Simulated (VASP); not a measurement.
# IrPd3 (I4/mmm) in VASP: notebook

The runs below take IrPd3 through single point, with PBEsol.

Everything below comes from runs of VASP 6.6.1. Logs are shortened: lines on timing, memory, paths and dates and some standing lists are left out, and cuts for length are marked.

**1. The cell of the first run**

It takes space group I4/mmm (No. 139, tetragonal). The conventional cell has a = 3.965 Å, b = 3.965 Å, c = 7.837 Å, α = 90.00°, β = 90.00°, γ = 90.00°. Within 3.7 Å of Ir (site symmetry 4/mmm) lie 12 Pd at 2.79 to 2.80 Å. Pd (site symmetry 4/mmm) has 8 Pd at 2.79 Å and 4 Ir at 2.80 Å within 3.7 Å. Within 3.7 Å of Pd (site symmetry -4m2) lie 4 Ir at 2.79 Å and 8 Pd at 2.79 to 2.80 Å.

**2. Single point, PBEsol (15.40 Å³/atom)**

Input file INCAR:

```
SYSTEM = IrPd3
PREC = Accurate
ENCUT = 520
EDIFF = 1E-6
ISMEAR = -1
SIGMA = 0.05
LREAL = .FALSE.
LASPH = .TRUE.
NELM = 100
ALGO = Fast
ISIF = 2
LWAVE = .FALSE.
LCHARG = .FALSE.
GGA = PS
NBANDS = 28
```

Input file KPOINTS:

```
Automatic mesh
0
G
  10 10 10
  0 0 0
```

Input file POSCAR:

```
IrPd3
1.0
   -1.9825061814      1.9825061814      3.9186312149
    1.9825061814     -1.9825061814      3.9186312149
    1.9825061814      1.9825061814     -3.9186312149
Ir Pd
1 3
Direct
    0.0000000000      0.0000000000      0.0000000000
    0.5000000000      0.5000000000      0.0000000000
    0.2500000000      0.7500000000      0.5000000000
    0.7500000000      0.2500000000      0.5000000000
```

Potentials or basis: VASP PAW PBE potentials, release 64 (Ir, Pd).

On the command line:

```
> cat potpaw_PBE.64/Ir/POTCAR potpaw_PBE.64/Pd/POTCAR > POTCAR
> mpirun -np 1 vasp_std > vasp.out
```

OUTCAR:

```text
SYSTEM = IrPd3
   PREC = Accurate
   ENCUT = 520
   EDIFF = 1E-6
   ISMEAR = -1
   LREAL = .FALSE.
   LASPH = .TRUE.
   NELM = 100
   ISIF = 2
   GGA = PS

 ion  position               nearest neighbor table
   1  0.000  0.000  0.000-   4 2.79   3 2.79   3 2.79   4 2.79   3 2.79   4 2.79   4 2.79   3 2.79
                             2 2.80   2 2.80   2 2.80   2 2.80
   2  0.500  0.500  0.000-   3 2.79   4 2.79   3 2.79   4 2.79   3 2.79   4 2.79   3 2.79   4 2.79
                             1 2.80   1 2.80   1 2.80   1 2.80
   3  0.250  0.750  0.500-   1 2.79   2 2.79   1 2.79   2 2.79   1 2.79   2 2.79   1 2.79   2 2.79
                             4 2.80   4 2.80   4 2.80   4 2.80
   4  0.750  0.250  0.500-   2 2.79   1 2.79   1 2.79   2 2.79   1 2.79   2 2.79   2 2.79   1 2.79
                             3 2.80   3 2.80   3 2.80   3 2.80

  LATTYP: Found a body centered tetragonal cell.
 ALAT       =     3.9650123628
 C/A-ratio  =     1.9766047903

  Lattice vectors:

 A1 = (  -1.9825061814,   1.9825061814,   3.9186312149)
 A2 = (   1.9825061814,  -1.9825061814,   3.9186312149)
 A3 = (   1.9825061814,   1.9825061814,  -3.9186312149)

Analysis of symmetry for initial positions (statically):
=====================================================================
 Subroutine PRICEL returns:
 Original cell was already a primitive cell.

 Routine SETGRP: Setting up the symmetry group for a
 body centered tetragonal supercell.

 Subroutine GETGRP returns: Found 16 space group operations
 (whereof 16 operations were pure point group operations)
 out of a pool of 16 trial point group operations.

The static configuration has the point symmetry D_4h.

Analysis of symmetry for dynamics (positions and initial velocities):
=====================================================================
 Subroutine PRICEL returns:
 Original cell was already a primitive cell.

 Routine SETGRP: Setting up the symmetry group for a
 body centered tetragonal supercell.

 Subroutine GETGRP returns: Found 16 space group operations
 (whereof 16 operations were pure point group operations)
 out of a pool of 16 trial point group operations.

The dynamic configuration has the point symmetry D_4h.

 Subroutine INISYM returns: Found 16 space group operations
 (whereof 16 operations are pure point group operations),
 and found     1 'primitive' translations

----------------------------------------------------------------------------------------

                                     Primitive cell

  volume of cell :      61.6061

  direct lattice vectors                    reciprocal lattice vectors
    -1.982506181  1.982506181  3.918631215     0.000000000  0.252206023  0.127595574
     1.982506181 -1.982506181  3.918631215     0.252206023  0.000000000  0.127595574
     1.982506181  1.982506181 -3.918631215     0.252206023  0.252206023  0.000000000

  length of vectors
     4.818332919  4.818332919  4.818332919     0.282645553  0.282645553  0.356673179

  position of ions in fractional coordinates (direct lattice)
     0.000000000  0.000000000  0.000000000
     0.500000000  0.500000000  0.000000000
     0.250000000  0.750000000  0.500000000
     0.750000000  0.250000000  0.500000000

  ion indices of the primitive-cell ions
   primitive index   ion index
                 1           1
                 2           2
                 3           3
                 4           4

----------------------------------------------------------------------------------------

 KPOINTS: Automatic mesh

Automatic generation of k-mesh.
 Grid dimensions read from file:
 generate k-points for:   10   10   10

 Generating k-lattice:

  Cartesian coordinates                     Fractional coordinates (reciprocal lattice)
     0.000000000  0.025220602  0.012759557     0.100000000  0.000000000  0.000000000
     0.025220602  0.000000000  0.012759557     0.000000000  0.100000000  0.000000000
     0.025220602  0.025220602  0.000000000     0.000000000  0.000000000  0.100000000

  Length of vectors
     0.028264555  0.028264555  0.035667318

  Shift w.r.t. Gamma in fractional coordinates (k-lattice)
     0.000000000  0.000000000  0.000000000

 Subroutine IBZKPT returns following result:
 ===========================================

 Found    102 irreducible k-points:

 Following reciprocal coordinates:
            Coordinates               Weight
  0.000000  0.000000  0.000000      1.000000
  0.100000  0.000000 -0.000000      8.000000
  0.200000  0.000000 -0.000000      8.000000
  0.300000  0.000000  0.000000      8.000000
  0.400000  0.000000 -0.000000      8.000000
  0.500000  0.000000 -0.000000      4.000000
[... 16 lines left out ...]
  0.300000  0.300000 -0.000000      8.000000
  0.400000  0.300000  0.000000     16.000000
 [... further k-points ...]
   k-points           NKPTS =    102   k-points in BZ     NKDIM =    102   number of bands    NBANDS=     28
   number of dos      NEDOS =    301   number of ions     NIONS =      4
   total plane-waves  NPLWV =  46656
   dimension x,y,z NGX =    36 NGY =   36 NGZ =   36
   dimension x,y,z NGXF=    72 NGYF=   72 NGZF=   72
   ions per type =               1   3
   NGX,Y,Z   is equivalent  to a cutoff of  12.42, 12.42, 12.42 a.u.
   NGXF,Y,Z  is equivalent  to a cutoff of  24.84, 24.84, 24.84 a.u.
 SYSTEM =  IrPd3
   PREC   = accura    normal or accurate (medium, high low for compatibility)
   ISTART =      0    job   : 0-new  1-cont  2-samecut
   ICHARG =      2    charge: 1-file 2-atom 10-const
   ISPIN  =      1    spin polarized calculation?
   LNONCOLLINEAR =      F non collinear calculations
   LSORBIT =      F    spin-orbit coupling
   LASPH  =      T    aspherical Exc in radial PAW
   ENCUT  =  520.0 eV  38.22 Ry    6.18 a.u.   8.96  8.96  8.96*2*pi/ulx,y,z
   NELM   =    100;   NELMIN=  2; NELMDL= -5     # of ELM steps
   EDIFF  = 0.1E-05   stopping-criterion for ELM
   LREAL  =      F    real-space projection
   EDIFFG = 0.1E-04   stopping-criterion for IOM
   NSW    =      0    number of steps for IOM
   IBRION =     -1    ionic relax: 0-MD 1-quasi-New 2-CG
   NFREE  =      0    steps in history (QN), initial steepest desc. (CG)
   ISIF   =      2    stress and relaxation
   ISYM   =      2    0-nonsym 1-usesym 2-fastsym
   POTIM  = 0.5000    time-step for ionic-motion
   TEBEG  =    0.0;   TEEND  =   0.0 temperature during run
   PSTRESS=    0.0 pullay stress
   NELECT =      39.0000    total number of electrons
   NUPDOWN=      -1.0000    fix difference up-down
   EMIN   =  10.00;   EMAX   =-10.00  energy-range for DOS
   EFERMI =   0.00;   METHOD = LEGACY
   ISMEAR =    -1;   SIGMA  =   0.05  broadening in eV -4-tet -1-fermi 0-gaus
   EFERMI_NEDOS =   21; number of points for ismear=-14 and -15
   IALGO  =     68    algorithm
   IMIX   =      4    mixing-type and parameters
     AMIX     =   0.40;   BMIX     =  1.00
     AMIX_MAG =   1.60;   BMIX_MAG =  1.00
  volume/ion in A,a.u.               =      15.40       103.93
  Fermi-wavevector in a.u.,A,eV,Ry     =   1.405687  2.656363 26.884502  1.975955
  Thomas-Fermi vector in A             =   2.528123
   LORBIT       =      0    0 simple, 1 ext, 2 COOP (PROOUT), +10 PAW based schemes
   GGA     = PS    functional components
   LHFCALC =     F    Hartree Fock is set to
   AEXX    =    0.0000 exact exchange contribution
   IVDW    =     0    specifies the selected vdW correction
   LEPSILON=     F    determine dielectric tensor
   LRPA    =     F    only Hartree local field effects (RPA)
 non-spin polarized calculation
 RMM-DIIS sequential band-by-band and
  energy-cutoff  :      520.00
  volume of cell :       61.61
 maximum number of plane-waves:      1702
   NGX = 17   NGY = 17   NGZ = 17

 number of electron      38.9999992 magnetization

 Free energy of the ion-electron system (eV)
  ---------------------------------------------------
  ext. energy  EPLUGINS =         0.00000000
  ---------------------------------------------------
  free energy    TOTEN  =       -27.03900261 eV

  energy without entropy =      -26.97800926  energy(sigma->0) =      -27.00850594

 E-fermi :   8.9762     XC(G=0): -13.2539

 val. band max:        8.9745832412   @ k =   0.5000   0.5000   0.3000
 cond. band min:       8.9790639132   @ k =  -0.3000   0.4000   0.1000
 fundamental gap:      0.0044806720
 Fermi energy:         8.9762497488

 k-point     1 :       0.0000    0.0000    0.0000
  band No.  band energies     occupation
      1       1.0596      2.00000
      2       3.3547      2.00000
      3       3.6760      2.00000
      4       4.4481      2.00000
      5       4.5330      2.00000
      6       5.3137      2.00000
[... 20 lines left out ...]
     27      17.8324      0.00000
     28      18.2801      0.00000

 k-point     2 :       0.1000    0.0000   -0.0000
  band No.  band energies     occupation
      1       1.2097      2.00000
      2       3.4487      2.00000
      3       3.7584      2.00000
      4       4.4678      2.00000
      5       4.5474      2.00000
      6       5.0561      2.00000
[... 20 lines left out ...]
     27      18.3988      0.00000
     28      18.8359      0.00000

 k-point     3 :       0.2000    0.0000   -0.0000
  band No.  band energies     occupation
      1       1.6430      2.00000
      2       3.7187      2.00000
      3       4.0004      2.00000
      4       4.4124      2.00000
      5       4.6083      2.00000
      6       4.8538      2.00000
[... 20 lines left out ...]
     27      19.2744      0.00000
     28      19.5590      0.00000

 k-point     4 :       0.3000    0.0000    0.0000
  band No.  band energies     occupation
      1       2.3038      2.00000
      2       4.1245      2.00000
      3       4.3560      2.00000
      4       4.3847      2.00000
      5       4.6782      2.00000
      6       4.7505      2.00000
[... 20 lines left out ...]
     27      19.5712      0.00000
     28      20.1840      0.00000

 k-point     5 :       0.4000    0.0000   -0.0000
  band No.  band energies     occupation
      1       3.0735      2.00000
      2       4.4888      2.00000
      3       4.5509      2.00000
      4       4.5870      2.00000
      5       4.7685      2.00000
      6       4.8778      2.00000
[... 20 lines left out ...]
     27      19.4925      0.00000
     28      19.5212      0.00000

 k-point     6 :       0.5000    0.0000   -0.0000
  band No.  band energies     occupation
      1       3.5912      2.00000
      2       4.2527      2.00000
      3       4.7754      2.00000
      4       4.8490      2.00000
      5       4.8816      2.00000
      6       4.9292      2.00000
[... 463 lines left out ...]
      5       4.6370      2.00000
      6       5.1961      2.00000
[... 20 lines left out ...]
     27      16.7903      0.00000
     28      19.6909      0.00000

 k-point    22 :      -0.2000    0.2000    0.0000
  band No.  band energies     occupation
      1       1.9644      2.00000
      2       3.8379      2.00000
      3       4.2921      2.00000
      4       4.5822      2.00000
      5       4.6943      2.00000
      6       4.9392      2.00000
[... 20 lines left out ...]
     27      17.4639      0.00000
     28      19.4770      0.00000

 k-point    23 :       0.3000    0.3000   -0.0000
  band No.  band energies     occupation
      1       3.1220      2.00000
      2       4.0329      2.00000
      3       4.1726      2.00000
      4       4.1817      2.00000
      5       5.0863      2.00000
      6       5.0929      2.00000
[... 20 lines left out ...]
     27      18.3523      0.00000
     28      21.0747      0.00000

 k-point    24 :       0.4000    0.3000    0.0000
  band No.  band energies     occupation
      1       3.2848      2.00000
      2       3.8988      2.00000
      3       4.1605      2.00000
      4       4.4522      2.00000
      5       5.1540      2.00000
      6       5.2775      2.00000
[... 20 lines left out ...]
     27      19.2698      0.00000
     28      19.8962      0.00000

 [... further k-points ...]
[... 5 lines left out ...]
  --------------------------------------------------------------------------------------
  -------------------------------------------------------------------------------------
  Total       -5.6611115     -5.6611115     -5.7793306      0.0000000      0.0000000      0.0000000
  in kB     -147.2274545   -147.2274545   -150.3019562      0.0000000      0.0000000      0.0000000
  external PRESSURE =    -148.2522884 kB  Pullay stress =       0.0000000 kB

 VOLUME and BASIS-vectors are now :
 -----------------------------------------------------------------------------
  energy-cutoff  :      520.00
  volume of cell :       61.61
      direct lattice vectors                 reciprocal lattice vectors
    -1.982506181  1.982506181  3.918631215     0.000000000  0.252206023  0.127595574
     1.982506181 -1.982506181  3.918631215     0.252206023  0.000000000  0.127595574
     1.982506181  1.982506181 -3.918631215     0.252206023  0.252206023  0.000000000

 POSITION                                       TOTAL-FORCE (eV/Angst)
 -----------------------------------------------------------------------------------
      0.00000      0.00000      0.00000         0.000000     -0.000000     -0.000000
      0.00000      0.00000      3.91863         0.000000     -0.000000     -0.000000
      1.98251     -0.00000      1.95932        -0.000000     -0.000000     -0.000000
     -0.00000      1.98251      1.95932         0.000000      0.000000      0.000000
 -----------------------------------------------------------------------------------
    total drift:                               -0.000000      0.000000      0.000000

  FREE ENERGIE OF THE ION-ELECTRON SYSTEM (eV)
  ---------------------------------------------------
  free  energy   TOTEN  =       -27.0390026066 eV

  energy  without entropy=      -26.9780092647  energy(sigma->0) =      -27.00850594
```

Wall time 4.8 min (1 thread of Intel Xeon Platinum 8259CL at 2.50GHz (Skylake/Cascade Lake), shared host); peak memory 0.32 GiB.

Results:

```yaml
Free_energy: -27.0390 eV
Pressure: -14.8 GPa
Band_gap_on_the_k_mesh: zero (an odd number of electrons rules out a gap without spin polarisation)
```

Stress tensor (GPa, compression positive):
```
-14.72   0.00   0.00
  0.00 -14.72   0.00
  0.00   0.00 -15.03
```

Caveat: the cell stands under tension; the PAW data sets were made with another functional, which shifts forces and pressure a little; spin-orbit coupling is left out, which moves the levels of the heavy elements.

**3. Single point, PBEsol (15.70 Å³/atom)**

This run uses another cell than the first one, of 15.70 Å³/atom.

Input file INCAR:

```
ALGO = Fast
EDIFF = 1E-6
ENCUT = 520
GGA = PS
ISIF = 2
ISMEAR = -1
LASPH = True
LCHARG = False
LREAL = False
LWAVE = False
NBANDS = 28
NELM = 60
PREC = Accurate
SIGMA = 0.05
```

Input file KPOINTS:

```
k-points
0
Gamma
  10 10 10
```

Input file POSCAR:

```
IrPd3
1.0
   -1.9953799589      1.9953799589      3.9440775852
    1.9953799589     -1.9953799589      3.9440775852
    1.9953799589      1.9953799589     -3.9440775852
Ir Pd
1 3
Direct
    0.0000000000      0.0000000000      0.0000000000
    0.5000000000      0.5000000000      0.0000000000
    0.2500000000      0.7500000000      0.5000000000
    0.7500000000      0.2500000000      0.5000000000
```

Potentials or basis: VASP PAW PBE potentials, release 64 (Ir, Pd).

On the command line:

```
> cat potpaw_PBE.64/Ir/POTCAR potpaw_PBE.64/Pd/POTCAR > POTCAR
> mpirun -np 1 vasp_std > vasp.out
```

Run time: 4.6 min. Hardware: 1 thread of Intel Xeon Platinum 8259CL at 2.50GHz (Skylake/Cascade Lake), shared host; peak memory 0.32 GiB.

The run converged. Its results:

```
Free energy            : -26.9163 eV
Pressure               : -17.9 GPa
Band gap on the k mesh : zero (an odd number of electrons rules out a gap without spin polarisation)
```

Stress tensor (GPa, compression positive):
```
-17.76   0.00   0.00
  0.00 -17.76   0.00
  0.00   0.00 -18.05
```

Levels at points of the mesh, in eV from the Fermi level:
```tsv
k point	band 16	band 17	band 18	band 19	band 20	band 21	band 22	band 23
(0.00, 0.00, 0.00)	-0.82	-0.13	0.05	0.33	0.33	0.78	2.91	8.00
(0.50, 0.00, 0.00)	-1.42	-1.28	-0.93	-0.71	-0.15	0.04	0.48	4.62
(0.50, 0.50, 0.00)	-1.12	-0.19	0.05	0.14	0.23	0.52	0.61	1.68
(0.50, 0.50, 0.50)	-0.67	-0.13	0.07	0.26	0.46	0.46	0.75	2.70
```

Caveat: the cell stands under tension; the PAW data sets were made with another functional, which shifts forces and pressure a little; spin-orbit coupling is left out, which moves the levels of the heavy elements.

**4. Single point, PBEsol (16.01 Å³/atom)**

This run uses another cell than the first one, of 16.01 Å³/atom.

Input file INCAR:

```
PREC = Accurate
ENCUT = 520
EDIFF = 1E-6
ISMEAR = -1
SIGMA = 0.05
LREAL = False
LASPH = True
NELM = 80
ALGO = Fast
ISIF = 2
LWAVE = False
LCHARG = False
GGA = PS
NBANDS = 28
```

Input file KPOINTS:

```
Automatic mesh
0
Gamma
  10 10 10
```

Input file POSCAR:

```
IrPd3
1.0
   -2.0080897281      2.0080897281      3.9691997758
    2.0080897281     -2.0080897281      3.9691997758
    2.0080897281      2.0080897281     -3.9691997758
Ir Pd
1 3
Direct
    0.0000000000      0.0000000000      0.0000000000
    0.5000000000      0.5000000000      0.0000000000
    0.2500000000      0.7500000000      0.5000000000
    0.7500000000      0.2500000000      0.5000000000
```

On the command line:

```
> cat potpaw_PBE.64/Ir/POTCAR potpaw_PBE.64/Pd/POTCAR > POTCAR
> mpirun -np 1 vasp_std > vasp.out
```

It took 4.8 min on 1 thread of Intel Xeon Platinum 8259CL at 2.50GHz (Skylake/Cascade Lake), shared host; peak memory 0.32 GiB.

It converged, with:

| Item | Value |
| --- | --- |
| Free energy | -26.7722 eV |
| Pressure | -20.5 GPa |
| Band gap on the k mesh | zero (an odd number of electrons rules out a gap without spin polarisation) |

Stress tensor (GPa, compression positive):
```
-20.42   0.00   0.00
  0.00 -20.42   0.00
  0.00   0.00 -20.69
```

Levels at points of the mesh, in eV from the Fermi level:
| k point | band 17 | band 18 | band 19 | band 20 | band 21 | band 22 |
| --- | --- | --- | --- | --- | --- | --- |
| (0.00, 0.00, 0.00) | -0.13 | 0.05 | 0.32 | 0.32 | 0.75 | 2.92 |
| (0.50, 0.00, 0.00) | -1.24 | -0.90 | -0.69 | -0.14 | 0.04 | 0.47 |
| (0.50, 0.50, 0.00) | -0.19 | 0.05 | 0.13 | 0.22 | 0.57 | 0.66 |
| (0.50, 0.50, 0.50) | -0.13 | 0.06 | 0.25 | 0.44 | 0.44 | 0.73 |

Caveat: the cell stands under tension; the PAW data sets were made with another functional, which shifts forces and pressure a little; spin-orbit coupling is left out, which moves the levels of the heavy elements.

**5. The runs side by side**

```tsv
cell	gap on the mesh (eV)	pressure (GPa)
a = 4.818 Å, angles 131.4, 131.4, 71.2°, 4 atoms	none	-14.8
a = 4.850 Å, angles 131.4, 131.4, 71.2°, 4 atoms	none	-17.9
a = 4.881 Å, angles 131.4, 131.4, 71.2°, 4 atoms	none	-20.5
```

Alike in all rows: task single point; level PBEsol; potentials or basis VASP PAW PBE potentials, release 64 (Ir, Pd); no spin polarisation; k mesh 10 × 10 × 10; cutoff (eV) 520; smearing fermi-dirac 0.05 eV.

Caveats: the cell stands under tension; the PAW data sets were made with another functional, which shifts forces and pressure a little; spin-orbit coupling is left out, which moves the levels of the heavy elements.

Total energies depend on the potentials used, so only differences within one code and one set of settings carry meaning.
